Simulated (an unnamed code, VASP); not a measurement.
## Cu2O (Cuprite): VASP beside the unnamed code

Wanted: the spread between two codes on one cell, functional and k mesh. The cell is taken from a series of runs on this material, whose earlier steps may have relaxed, scaled, displaced or heated it; both programs get it as it stands.

Calculated with the unnamed code; plane waves, with VASP 6.6.1 beside it; PBE.

### Step 1. The structure

Symmetry: Pn-3m, No. 224, cubic system. Conventional cell: a = 4.298 Å, b = 4.298 Å, c = 4.298 Å, α = 90.00°, β = 90.00°, γ = 90.00°. Nearest to Cu lie 2 O at 1.86 Å. Nearest to O lie 4 Cu at 1.86 Å. Farther neighbours and most contacts between anions are not listed.

### Step 2. The unnamed code: relaxation of cell and atoms, PBE

The unnamed code runs on its default PAW (the set named soft_2) files.

The relaxed volume is the usual yardstick between codes: in a stiff, nearly cubic crystal its relative difference is about their pressure difference at one cell divided by the bulk modulus.

The input, input.yaml:

```yaml
crystal:
  lattice:
    - [4.2982410626, 0.0, 0.0]
    - [0.0, 4.2982410626, 0.0]
    - [0.0, 0.0, 4.2982410626]
  atoms:
    - { symbol: Cu, position: [0.25, 0.25, 0.25] }
    - { symbol: Cu, position: [0.25, 0.75, 0.75] }
    - { symbol: Cu, position: [0.75, 0.75, 0.25] }
    - { symbol: Cu, position: [0.75, 0.25, 0.75] }
    - { symbol: O, position: [0.0, 0.0, 0.0] }
    - { symbol: O, position: [0.5, 0.5, 0.5] }
kpoints:
  mp_grid: { grid: [8, 8, 8] }
hamiltonian:
  xc: pbe
scf:
  occupations: { method: fixed }
output:
  forces: true
  stress: true
  eigenvalues: true
relax:
  adjacent_minimum: "off"
  f_tol: 0.001
  max_steps: 60
  cell: { stress_tol: 0.01 }
```

On the command line:

```bash
> dft run input.yaml --threads 8 --pin off --max-ram 14336MiB --backend cpu --events-out ev --progress --plain --runs-dir out
```

Numbers of over 12 decimals in the logs are rounded to 6 here.

Log:

```text
Engine: dft, aarch64-unknown-linux-gnu
Pseudopotentials: kind: paw
Pseudopotential: Cu, paw, valence charge 19, recommended cutoff 420 eV (normal), Cu.paw
Pseudopotential: O, paw, valence charge 6, recommended cutoff 420 eV (normal), O.paw
Functional definition: PBE
  parameter kappa = 0.804
  parameter beta = 0.066725
  exchange = pbe_x(kappa = kappa, mu = beta*pi^2/3)
  correlation = pbe_c(beta = beta)
Crystal: 6 atoms, lattice volume = 79.409 Å³
Basis set: ecut = 420 eV, 1551 PW (Γ), exchange–correlation on 60×60×60 points (8 copies of the dense FFT grid, shifted against one another)
Bands: 53, of which v1, the nominal top of the filled ones, is band 44 counted from 1 (43 counted from 0)
Symmetry: 48 space group operations
Space group: Pn-3m (ITA 224), of the structure as read, at distance tolerance 4.3e-5 Å
k-points: 35 of 512
Non-local potential: Cu, projectors of the file, l = 0: 3, l = 1: 2, l = 2: 3, l = 3: 1
Non-local potential: O, projectors of the file, l = 0: 2, l = 1: 2, l = 2: 1
PAW form: soft (Blöchl's): semilocal exchange-correlation on the pseudo side does not see the compensation charge
PAW one-centre angular grid: Cu, 590 points (default); XC on 64 Gauss nodes
PAW one-centre angular grid: O, 110 points (default); XC on 64 Gauss nodes
Initial density: superposition of atomic densities (neutral atoms: chi_scale 0, normalization atom), corrected by the library's trained network
Initial wavefunctions: pseudopotential atomic-orbital guess
Functional: x = pbe(κ = 0.804, μ = 0.219515), c = pbe(β = 0.066725)
SCF iter   1: F=—  HF=-27632.991230 eV  |F-HF|=—  |Δ(HF+E_count)|=         —  Δρ=1.69e-3  dr2=1.11e-3  ethr=1.77e-3  ⟨swp⟩=4.8  Hψ=6082  notcnv=0  defer=216
preconditioner: auto → Resta (q_TF=auto, 2.775 Å⁻¹)  ε∞=11.1  [insulator: Δε(μ)=0.478 eV  Ē_g=9.833 eV  n_scr=26 (ndim 8)  ℏωp=31.2 eV  f_vac=0.024  ε∞_Penn≈11.1]
SCF iter   2: F=—  HF=-27632.991682 eV  |F-HF|=—  |Δ(HF+E_count)|=   4.52e-4  Δρ=6.91e-4  dr2=2.08e-4  ethr=1.26e-6  ⟨swp⟩=3.0  Hψ=3484  notcnv=0  defer=238
SCF iter   3: F=—  HF=-27632.991847 eV  |F-HF|=—  |Δ(HF+E_count)|=   1.65e-4  Δρ=8.27e-4  dr2=3.16e-4  ethr=2.36e-7  ⟨swp⟩=2.0  Hψ=3363  notcnv=0  defer=235
SCF iter   4: F=—  HF=-27632.991853 eV  |F-HF|=—  |Δ(HF+E_count)|=   5.94e-6  Δρ=1.55e-4  dr2=1.38e-5  ethr=2.36e-7  ⟨swp⟩=2.0  Hψ=2484  notcnv=0  defer=135
SCF iter   5: F=—  HF=-27632.991701 eV  |F-HF|=—  |Δ(HF+E_count)|=   1.51e-4  Δρ=1.14e-4  dr2=9.05e-6  ethr=1.56e-8  ⟨swp⟩=2.0  Hψ=2732  notcnv=0  defer=103
SCF iter   6: F=—  HF=-27632.991700 eV  |F-HF|=—  |Δ(HF+E_count)|=   1.55e-6  Δρ=4.62e-5  dr2=1.11e-6  ethr=1.03e-8  ⟨swp⟩=2.0  Hψ=2613  notcnv=0  defer=103
SCF iter   7: F=—  HF=-27632.991700 eV  |F-HF|=—  |Δ(HF+E_count)|=   1.07e-7  Δρ=1.86e-5  dr2=1.36e-7  ethr=1.27e-9  ⟨swp⟩=2.0  Hψ=2732  notcnv=0  defer=103
SCF iter   8: F=-27632.991700 eV  HF=-27632.991700 eV  |F-HF|=1.40e-8  |Δ(HF+E_count)|=   9.13e-8  Δρ=1.00e-5  dr2=4.21e-8  ethr=1.14e-10  ⟨swp⟩=9.3  Hψ=7410  notcnv=0
SCF 1 converged in 8 iterations: F = -27632.991700 eV  dr2 = 4.21e-8
  greatest PAW one-centre occupation: 1.000 electrons in one spin orbital (limit 2), on the Cu atom at site 3 (counted from 0), in its partial waves of l = 0
relax step   1: F+E_penalty+E_count = -27632.99169970 eV  Δ(F+E_penalty+E_count) = +0.000e0 eV  max|allowed force component| = 3.469e-18 eV/Å  Δτ_max = 0.0000 Å  P = +0.005 GPa  Ω = 79.409 Å³  (8 SCF iters, dr2 threshold 1.00e-7 eV, accepted)
Initial density: handed on by an earlier stage of this run
Initial wavefunctions: pseudopotential atomic-orbital guess (no wavefunctions were taken with the density)
iter 1 solved again at ethr=8.65e-8 eV; its pass at ethr=3.10e-3 eV (dr2=7.62e-5 eV) is discarded
SCF iter   1: F=—  HF=-27632.991862 eV  |F-HF|=—  |Δ(HF+E_count)|=         —  Δρ=1.02e-5  dr2=4.35e-8  ethr=8.65e-8  ⟨swp⟩=3.0  Hψ=9892  notcnv=0  defer=235
preconditioner: auto → Resta (q_TF=auto, 2.775 Å⁻¹)  ε∞=11.0  [insulator: Δε(μ)=0.476 eV  Ē_g=9.839 eV  n_scr=26 (ndim 8)  ℏωp=31.2 eV  f_vac=0.024  ε∞_Penn≈11.0]
SCF iter   2: F=—  HF=-27632.991700 eV  |F-HF|=—  |Δ(HF+E_count)|=   1.62e-4  Δρ=4.05e-6  dr2=8.35e-9  ethr=4.95e-11  ⟨swp⟩=2.2  Hψ=3324  notcnv=0  defer=122
SCF iter   3: F=—  HF=-27632.991700 eV  |F-HF|=—  |Δ(HF+E_count)|=   1.16e-9  Δρ=4.75e-6  dr2=9.89e-9  ethr=9.48e-12  ⟨swp⟩=2.5  Hψ=3149  notcnv=0  defer=122
SCF iter   4: F=—  HF=-27632.991700 eV  |F-HF|=—  |Δ(HF+E_count)|=  4.87e-10  Δρ=1.15e-6  dr2=9.45e-10  ethr=9.48e-12  ⟨swp⟩=2.0  Hψ=2453  notcnv=0  defer=122
SCF iter   5: F=—  HF=-27632.991700 eV  |F-HF|=—  |Δ(HF+E_count)|=  7.35e-10  Δρ=5.48e-7  dr2=1.97e-10  ethr=1.07e-12  ⟨swp⟩=2.0  Hψ=2141  notcnv=0  defer=122
SCF iter   6: F=—  HF=-27632.991700 eV  |F-HF|=—  |Δ(HF+E_count)|=  1.35e-10  Δρ=9.98e-8  dr2=8.41e-12  ethr=1.00e-12  ⟨swp⟩=1.4  Hψ=1766  notcnv=0  defer=122
SCF iter   7: F=-27632.991700 eV  HF=-27632.991700 eV  |F-HF|=0.00e0  |Δ(HF+E_count)|=  1.46e-11  Δρ=6.93e-8  dr2=1.71e-12  ethr=1.00e-12  ⟨swp⟩=10.6  Hψ=9128  notcnv=0
SCF 2 converged in 7 iterations: F = -27632.991700 eV  dr2 = 1.71e-12
relax step   2: F+E_penalty+E_count = -27632.99169972 eV  Δ(F+E_penalty+E_count) = -1.783e-8 eV  max|allowed force component| = 6.553e-18 eV/Å  Δτ_max = 0.0000 Å  P = +0.005 GPa  Ω = 79.409 Å³  stress off target by 4.91e-3 GPa  SCF on the basis re-selected at this cell (its energy is not comparable with the rows above)  (7 SCF iters)
basis re-selected at this cell: Δ(F+E_penalty+E_count) = -1.783e-8 eV, ΔP = -0.000 GPa vs the last step (what re-selecting the basis moved, of the pressure what is left beyond the Pulay correction that the steps carried, after the strain that the cell walked since its last selection, with what the two solves' SCF thresholds leave and, on support functions, any second-order correction that the steps lacked; it is no m [...]
SCF converged after 7 iterations
Free energy (F): -27632.991700 eV
Harris-Foulkes:  -27632.991700 eV  (|F-HF|=0.00e0)
Internal energy: -27632.991700 eV  (E = F + TS)
E sigma→0 (E₀):  -27632.991700 eV
Fermi energy:    10.535675 eV
--- Per-component energies (eV) ---
  E_band       = -1861.920090
  E_kinetic    = 1543.066369
  E_local      = -19926.117001  (includes V_loc(G=0)·N_el)
  E_nonlocal   = 1677.256403
  E_hartree    = 8694.635397
  E_xc         = -497.798635
  E_vxc        = -639.827786  (∫ρ·V_xc dr)
  E_paw        = -6982.770064  (= ΣΔE_a)
  E_vpaw       = -1905.574595  (= ΣTr[D̂ρ^β])
  E_aug_tail   = 0.005532  (compensation charges beyond the density's cutoff)
  E_ewald      = -12141.269701
  E_smearing   = -0.000000  (= −TS)
  E_closure    = 0.000000  (closes the sum)
  Σ components = -27632.991700   (vs F -27632.991700, Δ=0.00e0)
--- Forces (eV/Å), atoms counted from 1 ---
  atom   1  Cu     0.00000000    -0.00000000     0.00000000
  atom   2  Cu     0.00000000    -0.00000000     0.00000000
  atom   3  Cu     0.00000000     0.00000000     0.00000000
  atom   4  Cu     0.00000000    -0.00000000     0.00000000
  atom   5  O      0.00000000    -0.00000000     0.00000000
  atom   6  O     -0.00000000     0.00000000     0.00000000
  max |Σ_I F_I| component: 5.78e-18 eV/Å
--- Stress (GPa, compression-positive) ---
        0.004908       0.000000       0.000000
        0.000000       0.004908       0.000000
        0.000000       0.000000       0.004908
  P = ⅓ Tr σ = 0.0049 GPa (0.049 kbar)
--- Band table (eV; the first three rows and the last of 35) ---
  k-point 0: bands = [... 40 lower, 9.0427, 10.5357, 10.5357, 10.5357, 11.0115, 11.8410, 11.8410, 18.2858, ... 5 higher]
  k-point 1: bands = [... 40 lower, 9.0281, 9.9895, 10.4985, 10.4985, 11.1467, 12.0850, 12.4209, 17.9725, ... 5 higher]
  k-point 2: bands = [... 40 lower, 9.0474, 9.2415, 10.3923, 10.3923, 11.5334, 12.7280, 13.1081, 17.4652, ... 5 higher]
  k-point 34: bands = [... 40 lower, 9.5750, 9.9890, 9.9890, 9.9890, 13.0021, 13.0021, 13.0021, 15.3164, ... 5 higher]
--- Relaxed structure (1 steps of the walk, 1 accepted, 1 SCFs on fresh bases) ---
  F+E_penalty+E_count = -27632.99169972 eV   max|allowed force component| = 6.553e-18 eV/Å   (the final SCF, on the basis selected at the relaxed cell)
  cell:  # Å, volume = 79.4095 Å³
    - [4.2982410626, 0.0, 0.0]
    - [0.0, 4.2982410626, 0.0]
    - [0.0, 0.0, 4.2982410626]
  atoms:
    - { symbol: Cu, position: [0.250000, 0.250000, 0.250000] }
    - { symbol: Cu, position: [0.250000, 0.75, 0.75] }
    - { symbol: Cu, position: [0.75, 0.75, 0.250000] }
    - { symbol: Cu, position: [0.75, 0.250000, 0.75] }
    - { symbol: O, position: [0.0, 0.0, 0.0] }
    - { symbol: O, position: [0.500000, 0.500000, 0.500000] }
```

It took 2.6 s on 8 threads of Arm Neoverse V2, shared host; peak memory 0.55 GiB.

(Continued in part 2 of 2.)

[Lines on the potential files, build, host, timing and source positions are cut from VASP's logs without a mark.]

[Logs are printed without paths, hosts, clocks, repeated set-up lines and the standing remarks that a program may print on its own settings, such as how far it seeks lower states.]

[Hosts, paths, dates, database ids (printed as entryN), source tags and the programs' standing remarks are cut or masked in the printed files.]

[VASP runs that did not converge can be left out without a line of their own.]
